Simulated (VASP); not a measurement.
# Si (I4_1/amd) in VASP: a series of runs, part 3 of 3

VASP 6.6.1. The steps go on from the part before.

### Step 6. Single point, revPBE+D3(BJ)

This run uses another cell than the first one, of 14.36 Å³/atom, 0.942 times its volume.

INCAR

```
SYSTEM = Si
ALGO     = Normal         ! electronic algorithm
EDIFF    = 1E-6           ! SCF threshold, eV
ENCUT    = 520            ! plane-wave cutoff, eV
GGA      = RE             ! functional
ISIF     = 2              ! what is computed and relaxed
ISMEAR   = -1             ! smearing method
IVDW     = 12             ! dispersion correction
LASPH    = .TRUE.         ! aspherical terms in the spheres
LCHARG   = .FALSE.        ! write CHGCAR
LREAL    = .FALSE.        ! projectors in reciprocal space
LWAVE    = .FALSE.        ! write WAVECAR
NBANDS   = 11             ! bands
NELM     = 60             ! most SCF steps
PREC     = Accurate       ! precision mode
SIGMA    = 0.05           ! smearing width, eV
```

KPOINTS

```
k-points
0
G
  11 11 11
  0 0 0
```

POSCAR

```
Si
1.0
   -2.3749002324      2.3749002324      1.2728241882
    2.3749002324     -2.3749002324      1.2728241882
    2.3749002324      2.3749002324     -1.2728241882
Si
2
Direct
    0.5000000000      0.5000000000      0.0000000000
    0.2500000000      0.7500000000      0.5000000000
```

Potentials or basis: VASP PAW PBE potentials, release 64 (Si).

The run is started by

```
> cat potpaw_PBE.64/Si/POTCAR > POTCAR
> mpirun -np 1 vasp_std > vasp.out
```

OUTCAR:

```text
SYSTEM = Si
   EDIFF = 1E-6
   ENCUT = 520
   GGA = RE
   ISIF = 2
   ISMEAR = -1
   IVDW = 12
   LASPH = .TRUE.
   LREAL = .FALSE.
   NELM = 60
   PREC = Accurate
 IVDW          = 12

 ion  position               nearest neighbor table
   1  0.500  0.500  0.000-   2 2.46   2 2.46   2 2.46   2 2.46   2 3.05   2 3.05   2 3.05   2 3.05

   2  0.250  0.750  0.500-   1 2.46   1 2.46   1 2.46   1 2.46   1 3.05   1 3.05   1 3.05   1 3.05

  LATTYP: Found a body centered tetragonal cell.
 ALAT       =     4.7498004648
 C/A-ratio  =     0.5359484878

  Lattice vectors:

 A1 = (  -2.3749002324,   2.3749002324,   1.2728241882)
 A2 = (   2.3749002324,  -2.3749002324,   1.2728241882)
 A3 = (   2.3749002324,   2.3749002324,  -1.2728241882)

Analysis of symmetry for initial positions (statically):
=====================================================================
 Subroutine PRICEL returns:
 Original cell was already a primitive cell.

 Routine SETGRP: Setting up the symmetry group for a
 body centered tetragonal supercell.

 Subroutine GETGRP returns: Found 16 space group operations
 (whereof  8 operations were pure point group operations)
 out of a pool of 16 trial point group operations.

The static configuration has the point symmetry D_2d.
 The point group associated with its full space group is D_4h.

Analysis of symmetry for dynamics (positions and initial velocities):
=====================================================================
 Subroutine PRICEL returns:
 Original cell was already a primitive cell.

 Routine SETGRP: Setting up the symmetry group for a
 body centered tetragonal supercell.

 Subroutine GETGRP returns: Found 16 space group operations
 (whereof  8 operations were pure point group operations)
 out of a pool of 16 trial point group operations.

The dynamic configuration has the point symmetry D_2d.
 The point group associated with its full space group is D_4h.

 Subroutine INISYM returns: Found 16 space group operations
 (whereof  8 operations are pure point group operations),
 and found     1 'primitive' translations

----------------------------------------------------------------------------------------

                                     Primitive cell

  volume of cell :      28.7157

  direct lattice vectors                    reciprocal lattice vectors
    -2.374900232  2.374900232  1.272824188     0.000000000  0.210535160  0.392827230
     2.374900232 -2.374900232  1.272824188     0.210535160  0.000000000  0.392827230
     2.374900232  2.374900232 -1.272824188     0.210535160  0.210535160  0.000000000

  length of vectors
     3.591710406  3.591710406  3.591710406     0.445688553  0.445688553  0.297741678

  position of ions in fractional coordinates (direct lattice)
     0.500000000  0.500000000  0.000000000
     0.250000000  0.750000000  0.500000000

  ion indices of the primitive-cell ions
   primitive index   ion index
                 1           1
                 2           2

----------------------------------------------------------------------------------------

 KPOINTS: k-points

Automatic generation of k-mesh.
 Grid dimensions read from file:
 generate k-points for:   11   11   11

 Generating k-lattice:

[... 40 lines left out ...]
 -0.272727  0.181818 -0.000000     16.000000
 -0.181818  0.181818  0.000000      4.000000
 [... further k-points ...]
   k-points           NKPTS =    126   k-points in BZ     NKDIM =    126   number of bands    NBANDS=     11
   number of dos      NEDOS =    301   number of ions     NIONS =      2
   total plane-waves  NPLWV =  21952
   dimension x,y,z NGX =    28 NGY =   28 NGZ =   28
   dimension x,y,z NGXF=    56 NGYF=   56 NGZF=   56
   ions per type =               2
   NGX,Y,Z   is equivalent  to a cutoff of  12.96, 12.96, 12.96 a.u.
   NGXF,Y,Z  is equivalent  to a cutoff of  25.92, 25.92, 25.92 a.u.
 SYSTEM =  Si
   PREC   = accura    normal or accurate (medium, high low for compatibility)
   ISTART =      0    job   : 0-new  1-cont  2-samecut
   ICHARG =      2    charge: 1-file 2-atom 10-const
   ISPIN  =      1    spin polarized calculation?
   LNONCOLLINEAR =      F non collinear calculations
   LSORBIT =      F    spin-orbit coupling
   LASPH  =      T    aspherical Exc in radial PAW
   ENCUT  =  520.0 eV  38.22 Ry    6.18 a.u.   6.68  6.68  6.68*2*pi/ulx,y,z
   NELM   =     60;   NELMIN=  2; NELMDL= -5     # of ELM steps
   EDIFF  = 0.1E-05   stopping-criterion for ELM
   LREAL  =      F    real-space projection
   EDIFFG = 0.1E-04   stopping-criterion for IOM
   NSW    =      0    number of steps for IOM
   IBRION =     -1    ionic relax: 0-MD 1-quasi-New 2-CG
   NFREE  =      0    steps in history (QN), initial steepest desc. (CG)
   ISIF   =      2    stress and relaxation
   ISYM   =      2    0-nonsym 1-usesym 2-fastsym
   POTIM  = 0.5000    time-step for ionic-motion
   TEBEG  =    0.0;   TEEND  =   0.0 temperature during run
   PSTRESS=    0.0 pullay stress
   NELECT =       8.0000    total number of electrons
   NUPDOWN=      -1.0000    fix difference up-down
   EMIN   =  10.00;   EMAX   =-10.00  energy-range for DOS
   EFERMI =   0.00;   METHOD = LEGACY
   ISMEAR =    -1;   SIGMA  =   0.05  broadening in eV -4-tet -1-fermi 0-gaus
   EFERMI_NEDOS =   21; number of points for ismear=-14 and -15
   IALGO  =     38    algorithm
   IMIX   =      4    mixing-type and parameters
     AMIX     =   0.40;   BMIX     =  1.00
     AMIX_MAG =   1.60;   BMIX_MAG =  1.00
  volume/ion in A,a.u.               =      14.36        96.89
  Fermi-wavevector in a.u.,A,eV,Ry     =   1.069215  2.020524 15.554467  1.143221
  Thomas-Fermi vector in A             =   2.204888
   LORBIT       =      0    0 simple, 1 ext, 2 COOP (PROOUT), +10 PAW based schemes
   GGA     = RE    functional components
   LHFCALC =     F    Hartree Fock is set to
   AEXX    =    0.0000 exact exchange contribution
   IVDW    =    12    specifies the selected vdW correction
   LEPSILON=     F    determine dielectric tensor
   LRPA    =     F    only Hartree local field effects (RPA)
 non-spin polarized calculation
  energy-cutoff  :      520.00
  volume of cell :       28.72
 maximum number of plane-waves:       790
   NGX = 13   NGY = 13   NGZ = 13

 number of electron       8.0000000 magnetization

 Free energy of the ion-electron system (eV)
  ---------------------------------------------------
  ext. energy  EPLUGINS =         0.00000000
  ---------------------------------------------------
  free energy    TOTEN  =        -9.74442417 eV

  energy without entropy =       -9.73873612  energy(sigma->0) =       -9.74158015

 E-fermi :   9.9984     XC(G=0): -11.1383

 val. band max:        9.9865628371   @ k =   0.4545   0.3636  -0.0000
 cond. band min:      10.0455984606   @ k =  -0.1818  -0.1818   0.0909
 fundamental gap:      0.0590356235
 Fermi energy:         9.9983867270

 k-point     1 :       0.0000    0.0000    0.0000
  band No.  band energies     occupation
      1      -4.2938      2.00000
      2       7.1895      2.00000
      3       7.1895      2.00000
      4       7.7381      2.00000
      5      11.1734      0.00000
      6      17.7457      0.00000
      7      19.1399      0.00000
      8      19.1399      0.00000
      9      20.1128      0.00000
     10      20.5735      0.00000
     11      21.4510      0.00000
[... 309 lines left out ...]
 k-point    24 :      -0.1818    0.1818    0.0000
  band No.  band energies     occupation
      1      -3.8726      2.00000
      2       3.9521      2.00000
      3       7.5722      2.00000
      4       9.4894      1.99992
      5      13.7234      0.00000
      6      14.8048      0.00000
      7      16.8461      0.00000
      8      20.1408      0.00000
      9      20.4662      0.00000
     10      20.7789      0.00000
     11      22.6592      0.00000

 [... further k-points ...]

------------------------ aborting loop because EDIFF is reached ----------------------------------------

 Edisp (eV)   -1.69823

 E8    (eV) :    -1.1597

  FORCE on cell =-STRESS in cart. coord.  units (eV):
  Direction    XX          YY          ZZ          XY          YZ          ZX
  --------------------------------------------------------------------------------------
  -------------------------------------------------------------------------------------
  Total      -0.06428    -0.06428    -0.07139     0.00000     0.00000     0.00000
  in kB      -3.58639    -3.58639    -3.98305     0.00000     0.00000     0.00000
  external pressure =       -3.72 kB  Pullay stress =        0.00 kB

 VOLUME and BASIS-vectors are now :
 -----------------------------------------------------------------------------
  energy-cutoff  :      520.00
  volume of cell :       28.72
      direct lattice vectors                 reciprocal lattice vectors
    -2.374900232  2.374900232  1.272824188     0.000000000  0.210535160  0.392827230
     2.374900232 -2.374900232  1.272824188     0.210535160  0.000000000  0.392827230
     2.374900232  2.374900232 -1.272824188     0.210535160  0.210535160  0.000000000

 POSITION                                       TOTAL-FORCE (eV/Angst)
 -----------------------------------------------------------------------------------
      0.00000      0.00000      1.27282         0.000000     -0.000000      0.000000
      2.37490      0.00000      0.63641        -0.000000      0.000000     -0.000000
 -----------------------------------------------------------------------------------
    total drift:                                0.000000      0.000000      0.000000

  FREE ENERGIE OF THE ION-ELECTRON SYSTEM (eV)
  ---------------------------------------------------
  free  energy   TOTEN  =       -11.4426577229 eV

  energy  without entropy=      -11.4369696759  energy(sigma->0) =      -11.43981370
```

Run time: 44 s. Hardware: 1 thread of Intel Xeon 8259CL, shared host; peak memory 0.18 GiB.

Results:

- Free energy: -11.4427 eV
- Pressure: -0.4 GPa
- Band gap on the k mesh: none (metal or under the smearing width)
- Dispersion energy per atom: -0.849 eV

Caveat: the PAW data sets were made with another functional, which shifts forces and pressure a little; pairwise dispersion overbinds metals, which lowers pressure and volume.

### Step 7. Summary

```csv
level,cell,gap on the mesh (eV),pressure (GPa)
r2SCAN,"I4_1/amd, 15.25 Å³/atom",none,0.0
r2SCAN,"I4_1/amd, 15.55 Å³/atom",none,-2.1
r2SCAN,"I4_1/amd, 15.85 Å³/atom",none,-3.9
RPBE+D3(BJ),"I4_1/amd, 12.82 Å³/atom",none,-0.7
revPBE+D3(BJ),"I4_1/amd, 14.36 Å³/atom",none,-0.4
```

Alike in all rows: task single point; potentials or basis VASP PAW PBE potentials, release 64 (Si); no spin polarisation; k mesh 11 × 11 × 11; cutoff (eV) 520; smearing fermi-dirac 0.05 eV.

Every run on the cell as given and a fine mesh finds a metal. The pressure there spans -3.9 GPa (r2SCAN) to 0.0 GPa (r2SCAN); a positive pressure means that this level wants a larger cell, a negative one a smaller.

Caveats: the PAW data sets were made with another functional, which shifts forces and pressure a little; pairwise dispersion overbinds metals, which lowers pressure and volume (some runs).

Total energies depend on the potentials used, so only differences within one code and one set of settings carry meaning.
